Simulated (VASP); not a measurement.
**NbB2: input slips in a relaxation and what they do**

Some relaxations of NbB2 get a fault in the input on purpose. Which of them show, and how? The starting structure is a measured crystal structure from the Crystallography Open Database.

Program: VASP 6.6.1. Level of theory: Kohn-Sham DFT with plane waves and PAW; PBEsol. Results are calculated unless marked as measured.

### 1. Set-up

It takes space group P6/mmm (No. 191, hexagonal). The conventional cell has a = 3.110 Å, b = 3.110 Å, c = 3.270 Å, α = 90.00°, β = 90.00°, γ = 120.00°. Nearest to Nb lie 12 B at 2.43 Å. Nearest to B lie 3 B at 1.80 Å and 6 Nb at 2.43 Å. Farther neighbours are not listed.

### 2. Reference relaxation

INCAR

```
SYSTEM = NbB2
PREC = Accurate
ENCUT = 450
EDIFF = 1E-06
NELM = 100
ISMEAR = 0
SIGMA = 0.03
LREAL = .FALSE.
ALGO = Normal
GGA = PS
NBANDS = 15
LORBIT = 11
LWAVE = .FALSE.
LCHARG = .FALSE.
KPAR = 2
IBRION = 2
NSW = 50
ISIF = 3
EDIFFG = -0.01
```

POSCAR

```
NbB2
1.0
    3.1100000000      0.0000000000      0.0000000000
   -1.5550000000      2.6933390058      0.0000000000
    0.0000000000      0.0000000000      3.2700000000
Nb B
1 2
Direct
    0.0000000000      0.0000000000      0.0000000000
    0.6666666667      0.3333333333      0.5000000000
    0.3333333333      0.6666666667      0.5000000000
```

KPOINTS

```
Automatic mesh
0
Gamma
8 8 6
0 0 0
```

Potentials, in the order of the species: Nb_sv and B (PBE family, release 64).

Run with:

```sh
$ mpirun -np 2 vasp_std
```

The log of the run:

```text
[banner, memory and clock lines left out]
running    2 mpi-ranks, on    1 nodes
 distrk:  each k-point on    1 cores,    2 groups
 distr:  one band on    1 cores,    1 groups

 POSCAR found type information on POSCAR NbB
 POSCAR found :  2 types and       3 ions
|                                                                             |
|               ----> ADVICE to this user running VASP <----                  |
|                                                                             |
|     You enforced a specific xc type in the INCAR file but a different       |
|     [... a line on the potential file left out ...]
|     I HOPE YOU KNOW WHAT YOU ARE DOING!                                     |
|                                                                             |

 LDA part: xc-table for (Slater+PW92), standard interpolation
 POSCAR, INCAR and KPOINTS ok, starting setup
 FFT: planning ... GRIDC
 FFT: planning ... GRID_SOFT
 FFT: planning ... GRID
 WAVECAR not read
 entering main loop
       N       E                     dE             d eps       ncg     rms          rms(c)
DAV:   1     0.123713655639E+03    0.12371E+03   -0.92742E+03  1200   0.112E+03
DAV:   2    -0.244741826659E+02   -0.14819E+03   -0.14402E+03  1445   0.387E+02
DAV:   3    -0.303709724131E+02   -0.58968E+01   -0.56839E+01  1909   0.636E+01
DAV:   4    -0.305730015588E+02   -0.20203E+00   -0.20194E+00  1574   0.115E+01
DAV:   5    -0.305786352355E+02   -0.56337E-02   -0.56329E-02  1928   0.173E+00    0.122E+01
DAV:   6    -0.273635793300E+02    0.32151E+01   -0.12650E+01  1934   0.273E+01    0.306E+00
DAV:   7    -0.273792165264E+02   -0.15637E-01   -0.42348E-01  1475   0.577E+00    0.204E+00
DAV:   8    -0.273773933933E+02    0.18231E-02   -0.47308E-02  2227   0.175E+00    0.308E-01
DAV:   9    -0.273773831948E+02    0.10199E-04   -0.29260E-03  1654   0.488E-01    0.117E-01
DAV:  10    -0.273772634273E+02    0.11977E-03   -0.67051E-04  1692   0.243E-01    0.434E-02
DAV:  11    -0.273772519656E+02    0.11462E-04   -0.96357E-05  1671   0.114E-01    0.219E-02
DAV:  12    -0.273772438772E+02    0.80884E-05   -0.25622E-05  1716   0.449E-02    0.275E-03
DAV:  13    -0.273772439916E+02   -0.11442E-06   -0.11676E-06   975   0.109E-02
   1 F= -.27377244E+02 E0= -.27376064E+02  d E =-.273772E+02
[...]
2 F= -.27378744E+02 E0= -.27377965E+02  d E =-.149987E-02
[...]
3 F= -.27379098E+02 E0= -.27378183E+02  d E =-.185354E-02
[...]
4 F= -.27380080E+02 E0= -.27379640E+02  d E =-.982354E-03
[...]
5 F= -.27380122E+02 E0= -.27379605E+02  d E =-.102445E-02
[...]
6 F= -.27380125E+02 E0= -.27379537E+02  d E =-.335335E-05
 trial-energy change:   -0.000003  1 .order   -0.000000   -0.000133    0.000133
 step:   0.4552(harm=  0.4552)  dis= 0.00000  next Energy=   -27.380155 (dE=-0.334E-04)
 bond charge predicted
       N       E                     dE             d eps       ncg     rms          rms(c)
DAV:   1    -0.273803297082E+02   -0.20427E-03   -0.55810E-03  1515   0.964E-01    0.100E-01
DAV:   2    -0.273801797605E+02    0.14995E-03   -0.68881E-04  1697   0.312E-01    0.345E-02
DAV:   3    -0.273801558480E+02    0.23913E-04   -0.58028E-05  1813   0.629E-02    0.141E-02
DAV:   4    -0.273801550456E+02    0.80236E-06   -0.27446E-05  2111   0.402E-02    0.112E-02
DAV:   5    -0.273801566754E+02   -0.16298E-05   -0.82919E-07  1060   0.857E-03    0.663E-03
DAV:   6    -0.273801587567E+02   -0.20814E-05   -0.31021E-06  1718   0.116E-02    0.134E-03
DAV:   7    -0.273801588236E+02   -0.66862E-07   -0.18707E-07   649   0.430E-03
   7 F= -.27380159E+02 E0= -.27379606E+02  d E =-.368453E-04
 curvature:  -0.27 expect dE=-0.673E-07 dE for cont linesearch -0.765E-08
 trial: gam=-0.02582 g(F)=  0.175E-48 g(S)=  0.252E-06 ort = 0.222E-05 (trialstep = 0.819E+00)
 search vector abs. value=  0.252E-06
 reached required accuracy - stopping structural energy minimisation
```

Wall time 11 s (2 MPI ranks of Intel Xeon 6975P-C (Granite Rapids), shared host); peak memory 0.26 GiB.

The logs omit lines about the potential files and the build; timing stands in the text.

From OUTCAR (step 2):

```text
ion  position               nearest neighbor table
   1  0.000  0.000  0.000-   2 2.43   3 2.43   2 2.43   3 2.43   2 2.43   2 2.43   3 2.43   3 2.43
                             2 2.43   2 2.43   3 2.43   3 2.43
   2  0.667  0.333  0.500-   3 1.80   3 1.80   3 1.80   1 2.43   1 2.43   1 2.43   1 2.43   1 2.43
                             1 2.43
   3  0.333  0.667  0.500-   2 1.80   2 1.80   2 1.80   1 2.43   1 2.43   1 2.43   1 2.43   1 2.43
                             1 2.43

  LATTYP: Found a hexagonal cell.
 ALAT       =     3.1100000000
 C/A-ratio  =     1.0514469453

 Subroutine GETGRP returns: Found 24 space group operations
 (whereof 24 operations were pure point group operations)

The static configuration has the point symmetry D_6h.

 Found     40 irreducible k-points:

   k-points           NKPTS =     40   k-points in BZ     NKDIM =     40   number of bands    NBANDS=     15

   dimension x,y,z NGX =    24 NGY =   24 NGZ =   24
   dimension x,y,z NGXF=    48 NGYF=   48 NGZF=   48

   ENCUT  =  450.0 eV  33.07 Ry    5.75 a.u.   5.38  5.38  5.66*2*pi/ulx,y,z

   NELECT =      19.0000    total number of electrons

 k-points in reciprocal lattice and weights: Automatic mesh
   0.00000000  0.00000000  0.00000000       0.003
   0.12500000 -0.00000000  0.00000000       0.016
   0.25000000 -0.00000000  0.00000000       0.016
   0.37500000 -0.00000000  0.00000000       0.016
   0.50000000 -0.00000000  0.00000000       0.008
   0.12500000  0.12500000  0.00000000       0.016
   0.25000000  0.12500000  0.00000000       0.031
   0.37500000  0.12500000  0.00000000       0.031
   0.25000000  0.25000000  0.00000000       0.016
[...]
0.25000000  0.25000000  0.50000000       0.016
   0.37500000  0.25000000  0.50000000       0.016

 average (electrostatic) potential at core
       1 -76.5045       2 -20.7921       3 -20.7921

 E-fermi :  12.6955

 k-point     1 :       0.0000    0.0000    0.0000
  band No.  band energies     occupation
    ...
      5      -1.7121      2.00000
      6       8.2407      2.00000
      7       8.2407      2.00000
      8       8.2729      2.00000
      9       9.5118      2.00000
     10      13.9133      0.00000
     11      13.9133      0.00000
     12      15.8529      0.00000
     13      15.8529      0.00000
     14      16.9238      0.00000
    ...

 k-point     2 :       0.1250   -0.0000    0.0000
  band No.  band energies     occupation
    ...
      5      -1.3910      2.00000
      6       7.4865      2.00000
      7       8.3322      2.00000
      8       8.5000      2.00000
      9       9.0166      2.00000
     10      13.7576      0.00000
     11      14.4217      0.00000
     12      14.6264      0.00000
     13      14.8281      0.00000
     14      18.0251      0.00000
    ...

 k-point     3 :       0.2500   -0.0000    0.0000
  band No.  band energies     occupation
    ...
      5      -0.4999      2.00000
      6       5.9168      2.00000
      7       8.1889      2.00000
      8       8.4472      2.00000
      9       8.7344      2.00000
     10      13.4101      0.00000
     11      13.5547      0.00000
     12      14.4064      0.00000
     13      15.3272      0.00000
     14      18.6804      0.00000
    ...

  Total        0.0010518      0.0010518      0.0036711      0.0000000      0.0000000      0.0000000
  in kB        0.0617406      0.0617406      0.2154931      0.0000000      0.0000000      0.0000000
  external PRESSURE =       0.1129914 kB  Pullay stress =       0.0000000 kB

  energy-cutoff  :      450.00
  volume of cell :       27.29
      direct lattice vectors                 reciprocal lattice vectors
     3.093170162 -0.000000000  0.000000000     0.323292916  0.186653252  0.000000000
    -1.546585081  2.678763939  0.000000000    -0.000000000  0.373306504  0.000000000
    -0.000000000 -0.000000000  3.294081679    -0.000000000 -0.000000000  0.303574743

 POSITION                                       TOTAL-FORCE (eV/Angst)
 -----------------------------------------------------------------------------------
      0.00000     -0.00000      0.00000         0.000000      0.000000      0.000000
      1.54659      0.89292      1.64704        -0.000000      0.000000     -0.000000
     -0.00000      1.78584      1.64704         0.000000     -0.000000     -0.000000
 -----------------------------------------------------------------------------------
    total drift:                               -0.000000      0.000000      0.000000

  FREE ENERGIE OF THE ION-ELECTRON SYSTEM (eV)
  ---------------------------------------------------
  free  energy   TOTEN  =       -27.3801588236 eV

  energy  without entropy=      -27.3790540858  energy(sigma->0) =      -27.37960645

 reached required accuracy - stopping structural energy minimisation

 total charge
# of ion       s       p       d       tot
------------------------------------------
    1        2.153   6.058   2.580  10.790
    2        0.666   1.303   0.000   1.969
    3        0.666   1.303   0.000   1.969
--------------------------------------------------
tot          3.484   8.664   2.580  14.728

[... 3 further parts left out ...]
```

CONTCAR:

```
NbB2
   1.00000000000000
     3.0931701624247987   -0.0000000000000000    0.0000000000000000
    -1.5465850812123993    2.6787639389178164    0.0000000000000000
    -0.0000000000000000   -0.0000000000000000    3.2940816793252568
  Nb              B
     1     2
Direct
     0.0000000000000000    0.0000000000000000    0.0000000000000000
     0.6666666667000030    0.3333333332999970    0.5000000000000000
     0.3333333332999970    0.6666666667000030    0.5000000000000000
```

This run has no spin polarisation. Its electron count is odd, so without a moment it is a metal by construction. The run shows no gap at this level; if that holds and bands cross the Fermi level widely, this k-mesh is coarse for it. The PAW data sets were made with PBE, which is usual practice but a small mismatch for other functionals. The run keeps the 24 symmetry operations of its start, so it cannot find a distortion of lower symmetry.

The reference relaxation ends at 9.098 Å³ an atom.

### 3. Relaxation with a k mesh far too coarse

A slip made on purpose: a k mesh far too coarse. Against step 2 the input has a 2×2×2 mesh (also changed: NELM, NCORE and KPAR).

INCAR: that of step 2 with these lines changed.

```diff
@@ -4,3 +4,3 @@
 EDIFF = 1E-06
-NELM = 100
+NELM = 60
 ISMEAR = 0
@@ -14,3 +14,3 @@
 LCHARG = .FALSE.
-KPAR = 2
+NCORE = 2
 IBRION = 2
```

POSCAR is that of step 2.

KPOINTS

```
Automatic mesh
0
Gamma
2 2 2
0 0 0
```

Run with:

```sh
$ mpirun -np 2 vasp_std
```

The log of the run:

```text
[banner, memory and clock lines left out]
running    2 mpi-ranks, on    1 nodes
[...]
[... a notice as in an earlier step ...]

 LDA part: xc-table for (Slater+PW92), standard interpolation
 POSCAR, INCAR and KPOINTS ok, starting setup
[...]
entering main loop
       N       E                     dE             d eps       ncg     rms          rms(c)
DAV:   1     0.121088476492E+03    0.12109E+03   -0.93369E+03   120   0.112E+03
DAV:   2    -0.257060412331E+02   -0.14679E+03   -0.14339E+03   155   0.382E+02
DAV:   3    -0.302105767216E+02   -0.45045E+01   -0.43852E+01   163   0.596E+01
DAV:   4    -0.304793817006E+02   -0.26880E+00   -0.26862E+00   174   0.136E+01
[...]
DAV:   9    -0.269672434609E+02    0.12723E-03   -0.51875E-04   134   0.223E-01    0.108E-01
DAV:  10    -0.269671399294E+02    0.10353E-03   -0.17626E-04   217   0.167E-01    0.267E-02
DAV:  11    -0.269671399286E+02    0.84333E-09   -0.91999E-07   109   0.964E-03
   1 F= -.26967140E+02 E0= -.26964248E+02  d E =-.269671E+02
[... from here on, the cycles between the ionic steps are left out ...]
   2 F= -.27005665E+02 E0= -.27002773E+02  d E =-.385253E-01
   3 F= -.27014558E+02 E0= -.27011666E+02  d E =-.474180E-01
   4 F= -.27014467E+02 E0= -.27011575E+02  d E =0.904854E-04
   5 F= -.27014659E+02 E0= -.27011766E+02  d E =-.100871E-03
[...]
reached required accuracy - stopping structural energy minimisation
```

Elapsed: 2.4 s, on 2 MPI ranks; peak memory 0.22 GiB.

From OUTCAR (step 3):

```text
  Total       -0.0004134     -0.0004134      0.0052499      0.0000000      0.0000000      0.0000000
  in kB       -0.0242439     -0.0242439      0.3078878      0.0000000      0.0000000      0.0000000
  external PRESSURE =       0.0864666 kB  Pullay stress =       0.0000000 kB

 POSITION                                       TOTAL-FORCE (eV/Angst)
 -----------------------------------------------------------------------------------
      0.00000      0.00000      0.00000        -0.000000     -0.000000      0.000000
      1.57460      0.90910      1.59041         0.000000     -0.000000      0.000000
     -0.00000      1.81819      1.59041        -0.000000      0.000000     -0.000000
 -----------------------------------------------------------------------------------
    total drift:                               -0.000000      0.000000      0.000000

  FREE ENERGIE OF THE ION-ELECTRON SYSTEM (eV)
  ---------------------------------------------------
  free  energy   TOTEN  =       -27.0146588260 eV

  energy  without entropy=      -27.0088739891  energy(sigma->0) =      -27.01176641

[... 1 part as in an earlier step ...]

[... 3 further parts left out ...]
[key lines of the parts left out:]
E-fermi :  12.9604
```

With a k mesh far too coarse the cell ends at 9.106 Å³ an atom, +0.09 % from the reference, a by +1.8 % and c by -3.4 %.

### 4. Relaxation with too few ionic steps

A slip made on purpose: too few ionic steps. Against step 2 the input has NSW = 2 (also changed: NELM).

INCAR: that of step 3 with these lines changed.

```diff
@@ -14,5 +14,5 @@
 LCHARG = .FALSE.
-NCORE = 2
+KPAR = 2
 IBRION = 2
-NSW = 50
+NSW = 2
 ISIF = 3
```

POSCAR is that of step 3.

KPOINTS

```
Automatic mesh
0
Gamma
8 8 6
0 0 0
```

Run with:

```sh
$ mpirun -np 2 vasp_std
```

The log of the run:

```text
[banner, memory and clock lines left out]
running    2 mpi-ranks, on    1 nodes
[...]
[... a notice as in an earlier step ...]

 LDA part: xc-table for (Slater+PW92), standard interpolation
 POSCAR, INCAR and KPOINTS ok, starting setup
[...]
entering main loop
       N       E                     dE             d eps       ncg     rms          rms(c)
[... 13 cycles as in an earlier step ...]
   1 F= -.27377244E+02 E0= -.27376064E+02  d E =-.273772E+02
[...]
N       E                     dE             d eps       ncg     rms          rms(c)
[... 8 cycles as in an earlier step ...]
   2 F= -.27378744E+02 E0= -.27377965E+02  d E =-.149987E-02
 trial-energy change:   -0.001500  1 .order   -0.001366   -0.005086    0.002354
 step:   0.7060(harm=  0.6836)  dis= 0.00000  next Energy=   -27.379086 (dE=-0.184E-02)
```

Wall time 4.8 s (2 MPI ranks); peak memory 0.26 GiB.

Parts of OUTCAR (step 4):

```text
  Total        0.2748169      0.2748169      0.4660988      0.0000000     -0.0000000      0.0000000
  in kB       16.2395264     16.2395264     27.5427833      0.0000000     -0.0000000      0.0000000
  external PRESSURE =      20.0072787 kB  Pullay stress =       0.0000000 kB

 POSITION                                       TOTAL-FORCE (eV/Angst)
 -----------------------------------------------------------------------------------
      0.00000      0.00000      0.00000         0.000000     -0.000000      0.000000
      1.54537      0.89222      1.63868         0.000000     -0.000000     -0.000000
     -0.00000      1.78444      1.63868        -0.000000      0.000000      0.000000
 -----------------------------------------------------------------------------------
    total drift:                               -0.000000      0.000000      0.000000

  FREE ENERGIE OF THE ION-ELECTRON SYSTEM (eV)
  ---------------------------------------------------
  free  energy   TOTEN  =       -27.3787438585 eV

  energy  without entropy=      -27.3771862386  energy(sigma->0) =      -27.37796505

[... 1 part as in an earlier step ...]

[... 2 further parts left out ...]
[key lines of the parts left out:]
E-fermi :  12.7860
```

The relaxation used up its 2 ionic steps (NSW) before forces and stress met EDIFFG.

### 5. Relaxation with a smearing far too wide

A slip made on purpose: a smearing far too wide. Against step 2 the input has SIGMA = 2 (also changed: NELM).

INCAR: that of step 4 with these lines changed.

```diff
@@ -6,3 +6,3 @@
 ISMEAR = 0
-SIGMA = 0.03
+SIGMA = 2
 LREAL = .FALSE.
@@ -16,3 +16,3 @@
 IBRION = 2
-NSW = 2
+NSW = 50
 ISIF = 3
```

POSCAR is that of step 4.

KPOINTS is that of step 4.

Run with:

```sh
$ mpirun -np 2 vasp_std
```

The log of the run:

```text
[... set-up lines as in an earlier step ...]
 entering main loop
       N       E                     dE             d eps       ncg     rms          rms(c)
DAV:   1     0.123279784373E+03    0.12328E+03   -0.92742E+03  1200   0.112E+03
DAV:   2    -0.252350104246E+02   -0.14851E+03   -0.14415E+03  1445   0.388E+02
DAV:   3    -0.311968247077E+02   -0.59618E+01   -0.57123E+01  1909   0.635E+01
DAV:   4    -0.314012505268E+02   -0.20443E+00   -0.20413E+00  1574   0.116E+01
[...]
DAV:  11    -0.282888077510E+02   -0.14456E-05   -0.31984E-05  1801   0.561E-02    0.114E-02
DAV:  12    -0.282888065139E+02    0.12370E-05   -0.37350E-06  1514   0.151E-02    0.146E-03
DAV:  13    -0.282888064752E+02    0.38764E-07   -0.42619E-07   845   0.824E-03
   1 F= -.28288806E+02 E0= -.27424786E+02  d E =-.282888E+02
[...]
2 F= -.28304512E+02 E0= -.27383706E+02  d E =-.157059E-01
[...]
3 F= -.28308851E+02 E0= -.27406893E+02  d E =-.200448E-01
[...]
4 F= -.28315939E+02 E0= -.27415463E+02  d E =-.708792E-02
[...]
5 F= -.28316010E+02 E0= -.27415410E+02  d E =-.715878E-02
[...]
reached required accuracy - stopping structural energy minimisation
```

Wall time 9.8 s (2 MPI ranks); peak memory 0.27 GiB; 18 s of CPU time.

[end of part 1 of 2]

[Lines on the potential files, build, host, timing and source positions are cut from VASP's logs without a mark.]

[Logs are printed without paths, hosts, clocks, repeated set-up lines and the standing remarks that a program may print on its own settings, such as how far it seeks lower states.]

[Hosts, paths, dates, database ids (printed as entryN), source tags and the programs' standing remarks are cut or masked in the printed files.]
